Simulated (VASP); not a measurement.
# Bi2Pd (Urvantsevite): cell size and functional, part 2 of 2

Aim: relax Bi2Pd (Urvantsevite) at several levels of theory and compare the cells. The starting structure is a measured crystal structure from the Crystallography Open Database. The first relaxation on each setting starts from this cell expanded by 3 % in volume.

VASP 6.6.1.

Results so far: PBEsol 24.09 Å³ an atom; LDA 23.56 Å³ an atom; PBE 25.45 Å³ an atom.

### 5. Relaxation with PBEsol + D3(BJ)

Level of this step: PBEsol with D3(BJ); plane waves and PAW (Bi_d, Pd) (VASP).

D3 with Becke-Johnson damping keeps a finite attraction at short range. This run starts from the cell of an earlier relaxation, which isn't shown; the restart sets up the plane waves anew.

INCAR reads:

```
SYSTEM = Bi2Pd
PREC = Accurate
ENCUT = 450
EDIFF = 1E-06
NELM = 100
ISMEAR = 1
SIGMA = 0.15
LREAL = .FALSE.
ALGO = Normal
GGA = PS
IVDW = 12
NBANDS = 26
LASPH = .TRUE.
LORBIT = 11
LWAVE = .FALSE.
LCHARG = .FALSE.
KPAR = 16
IBRION = 2
NSW = 50
ISIF = 3
EDIFFG = -0.006
```

POSCAR reads:

```
Bi2Pd
1.0
   -1.6609959033      1.6609959033      6.1909481295
    1.6609959033     -1.6609959033      6.1909481295
    1.6609959033      1.6609959033     -6.1909481295
Bi Pd
2 1
Direct
    0.6405969018      0.6405969018      0.0000000000
    0.3594030982      0.3594030982      0.0000000000
    0.0000000000      0.0000000000      0.0000000000
```

KPOINTS reads:

```
Automatic mesh
0
Gamma
14 14 14
0 0 0
```

The projector-augmented-wave data sets are Bi_d and Pd (PBE family, release 64).

Run with:

```console
$ mpirun -np 16 vasp_std
```

The log of the run:

```text
[banner, memory and clock lines left out]
running   16 mpi-ranks, on    1 nodes
[...]
[... a notice as in an earlier step ...]

 [... a notice as in an earlier step ...]

 LDA part: xc-table for (Slater+PW92), standard interpolation
 POSCAR, INCAR and KPOINTS ok, starting setup
[...]
entering main loop
       N       E                     dE             d eps       ncg     rms          rms(c)
DAV:   1     0.397901018073E+03    0.39790E+03   -0.19151E+04 12758   0.176E+03
DAV:   2     0.192596734100E+02   -0.37864E+03   -0.37122E+03 12840   0.468E+02
DAV:   3    -0.142783987418E+02   -0.33538E+02   -0.33093E+02 15292   0.154E+02
DAV:   4    -0.153933331226E+02   -0.11149E+01   -0.11101E+01 15452   0.291E+01
[...]
DAV:  10    -0.152213530470E+02    0.47639E-04   -0.53660E-04 13672   0.170E-01    0.257E-02
DAV:  11    -0.152213510556E+02    0.19914E-05   -0.57641E-05 16640   0.563E-02    0.358E-03
DAV:  12    -0.152213507001E+02    0.35556E-06   -0.28568E-06 11578   0.145E-02
[...]
DAV:   5    -0.152238917201E+02    0.10497E-05   -0.82541E-06 13634   0.272E-02    0.464E-03
DAV:   6    -0.152238906734E+02    0.10467E-05   -0.19462E-06  9690   0.127E-02    0.107E-03
DAV:   7    -0.152238906339E+02    0.39514E-07   -0.23182E-07  6628   0.465E-03
   2 F= -.17034590E+02 E0= -.17034363E+02  d E =0.112522E-04
 trial-energy change:    0.000011  1 .order    0.000007   -0.000041    0.000055
 step:   0.3654(harm=  0.4263)  dis= 0.00009  next Energy=   -17.034609 (dE=-0.726E-05)
[...]
N       E                     dE             d eps       ncg     rms          rms(c)
DAV:   1    -0.152226760619E+02    0.12146E-02   -0.94523E-03 13726   0.126E+00    0.118E-01
DAV:   2    -0.152223718552E+02    0.30421E-03   -0.15797E-03 13528   0.411E-01    0.557E-02
DAV:   3    -0.152223002172E+02    0.71638E-04   -0.28859E-04 15162   0.172E-01    0.228E-02
DAV:   4    -0.152222874813E+02    0.12736E-04   -0.77177E-05 17432   0.101E-01    0.419E-03
DAV:   5    -0.152222886125E+02   -0.11311E-05   -0.32335E-06 10918   0.175E-02    0.295E-03
DAV:   6    -0.152222894179E+02   -0.80539E-06   -0.96297E-07  6820   0.104E-02
   3 F= -.17034608E+02 E0= -.17034382E+02  d E =-.606757E-05
[...]
reached required accuracy - stopping structural energy minimisation
```

Wall time 2 min (16 MPI ranks of Intel Xeon Platinum 8559C (Emerald Rapids), shared host); peak memory 10 GiB.

Parts of OUTCAR (step 5):

```text
 Edisp (eV)   -1.81070

 Edisp (eV)   -1.81232

  Total      -0.00432    -0.00432    -0.00320     0.00000     0.00000     0.00000
  in kB      -0.10119    -0.10119    -0.07500     0.00000     0.00000     0.00000
  external pressure =       -0.09 kB  Pullay stress =        0.00 kB

 POSITION                                       TOTAL-FORCE (eV/Angst)
 -----------------------------------------------------------------------------------
      0.00000      0.00000      7.93322         0.000000      0.000000      0.001978
      0.00000      0.00000      4.45075        -0.000000     -0.000000     -0.001978
      0.00000      0.00000      0.00000         0.000000      0.000000      0.000000
 -----------------------------------------------------------------------------------
    total drift:                               -0.000000     -0.000000      0.000000

  FREE ENERGIE OF THE ION-ELECTRON SYSTEM (eV)
  ---------------------------------------------------
  free  energy   TOTEN  =       -17.0346075252 eV

  energy  without entropy=      -17.0339317358  energy(sigma->0) =      -17.03438226

[... 2 parts as in an earlier step ...]

[... 2 further parts left out ...]
[key lines of the parts left out:]
E-fermi :   9.9995
```

With PBEsol + D3(BJ) the relaxed cell holds 22.785 Å³ an atom, -6.84 % against the measured cell, with a = 3.323 Å and c = 12.384 Å. That is -5.43 % from PBEsol.

### 6. Relaxation with r2SCAN

r2SCAN adds the kinetic-energy density, costs more than a GGA and is run with LASPH. This run starts from the cell of an earlier relaxation, which isn't shown and was stopped at its time limit.

INCAR, as its differences from that of step 5:

```diff
@@ -9,6 +9,5 @@
 ALGO = Normal
-GGA = PS
-IVDW = 12
+METAGGA = R2SCAN
+LASPH = .TRUE.
 NBANDS = 26
-LASPH = .TRUE.
 LORBIT = 11
```

POSCAR reads:

```
Bi2Pd
1.0
   -1.6891405669      1.6891405669      6.6408891900
    1.6891405669     -1.6891405669      6.6408891900
    1.6891405669      1.6891405669     -6.6408891900
Bi Pd
2 1
Direct
    0.6334164722      0.6334164722      0.0000000000
    0.3665835278      0.3665835278      0.0000000000
    0.0000000000      0.0000000000      0.0000000000
```

KPOINTS is that of step 5.

Run with:

```console
$ mpirun -np 16 vasp_std
```

The log of the run:

```text
[banner, memory and clock lines left out]
running   16 mpi-ranks, on    1 nodes
[...]
[... a notice as in an earlier step ...]

 [... a notice as in an earlier step ...]

 LDA part: xc-table for (None), standard interpolation
 POSCAR, INCAR and KPOINTS ok, starting setup
[...]
entering main loop
       N       E                     dE             d eps       ncg     rms          rms(c)
DAV:   1     0.270471554470E+03    0.27047E+03   -0.19644E+04 12706   0.174E+03
DAV:   2    -0.114671430655E+03   -0.38514E+03   -0.37758E+03 12960   0.467E+02
DAV:   3    -0.149190251451E+03   -0.34519E+02   -0.34069E+02 15486   0.157E+02
DAV:   4    -0.150394968012E+03   -0.12047E+01   -0.12019E+01 15864   0.305E+01
[...]
DAV:  12    -0.140402944780E+03   -0.61705E-05   -0.57215E-05 14186   0.490E-02    0.144E-02
DAV:  13    -0.140402945230E+03   -0.45036E-06   -0.12563E-05 11954   0.274E-02    0.451E-03
DAV:  14    -0.140402944801E+03    0.42928E-06   -0.28744E-06 10334   0.124E-02
   1 F= -.14040294E+03 E0= -.14040272E+03  d E =-.140403E+03
[... from here on, the cycles between the ionic steps are left out ...]
   2 F= -.14040318E+03 E0= -.14040294E+03  d E =-.238876E-03
   3 F= -.14040326E+03 E0= -.14040299E+03  d E =-.310376E-03
   4 F= -.14040339E+03 E0= -.14040311E+03  d E =-.132296E-03
   5 F= -.14040326E+03 E0= -.14040297E+03  d E =-.511649E-05
   6 F= -.14040339E+03 E0= -.14040311E+03  d E =-.134446E-03
[...]
reached required accuracy - stopping structural energy minimisation
```

It took 24 min on 16 MPI ranks; peak memory 12 GiB; 6.3 h of CPU time.

Parts of OUTCAR (step 6):

```text
  Total       -0.0128915     -0.0128915      0.0093865      0.0000000     -0.0000000      0.0000000
  in kB       -0.2721730     -0.2721730      0.1981747      0.0000000     -0.0000000      0.0000000
  external PRESSURE =      -0.1153905 kB  Pullay stress =       0.0000000 kB

 POSITION                                       TOTAL-FORCE (eV/Angst)
 -----------------------------------------------------------------------------------
      0.00000      0.00000      8.37093         0.000000      0.000000     -0.000531
      0.00000      0.00000      4.85348        -0.000000     -0.000000      0.000531
      0.00000      0.00000      0.00000         0.000000      0.000000      0.000000
 -----------------------------------------------------------------------------------
    total drift:                               -0.000000     -0.000000      0.000000

  FREE ENERGIE OF THE ION-ELECTRON SYSTEM (eV)
  ---------------------------------------------------
  free  energy   TOTEN  =      -140.4033896228 eV

  energy  without entropy=     -140.4025468966  energy(sigma->0) =     -140.40310871

[... 2 parts as in an earlier step ...]

[... 2 further parts left out ...]
[key lines of the parts left out:]
E-fermi :   8.6576
```

With r2SCAN the relaxed cell holds 25.296 Å³ an atom, +3.43 % against the measured cell, with a = 3.388 Å and c = 13.224 Å. That is +4.99 % from PBEsol.

### 7. The runs compared

```
          level  volume (Å³/atom)  against the measured cell (%)   a (Å)    c (Å)  pressure left (GPa)  core minutes
         PBEsol            24.092                          -1.49  3.3646  12.7689                 0.01         113.0
            LDA            23.557                          -3.68  3.3387  12.6802                -0.01         148.0
            PBE            25.453                           4.07  3.4224  13.0386                -0.01          99.5
PBEsol + D3(BJ)            22.785                          -6.84  3.3225   12.384                -0.01         142.0
         r2SCAN            25.296                           3.43  3.3877  13.2244                -0.01         787.0
```

Core minutes are wall time times ranks, summed over the relaxations behind a row (those for a bulk modulus apart), on shared hosts.

### 8. Results

```json
{"volume, PBEsol": "24.09 Å³/atom", "volume, LDA": "23.56 Å³/atom", "volume, PBE": "25.45 Å³/atom", "volume, PBEsol + D3(BJ)": "22.79 Å³/atom", "volume, r2SCAN": "25.30 Å³/atom"}
```

Across 5 levels the volume of Bi2Pd (Urvantsevite) spans 11.7 %, from 22.79 Å³ an atom (PBEsol + D3(BJ)) to 25.45 Å³ (PBE). Against the measured volume of the starting structure, PBEsol comes nearest (-1.5 %) and PBEsol + D3(BJ) lies farthest (-6.8 %). The measured cell holds zero-point expansion and, unless it was taken cold, thermal expansion, which the runs lack, so small differences decide nothing. Adding D3(BJ) to PBEsol changes the volume by -5.4 %. Spin-orbit coupling is left out of all runs, which can matter with elements this heavy. All runs keep the symmetry of the start, so they can't find a distortion of lower symmetry. Further runs on this material are not shown.

[Lines on the potential files, build, host, timing and source positions are cut from VASP's logs without a mark.]

[Logs are printed without paths, hosts, clocks, repeated set-up lines and the standing remarks that a program may print on its own settings, such as how far it seeks lower states.]

[Hosts, paths, dates, database ids (printed as entryN), source tags and the programs' standing remarks are cut or masked in the printed files.]
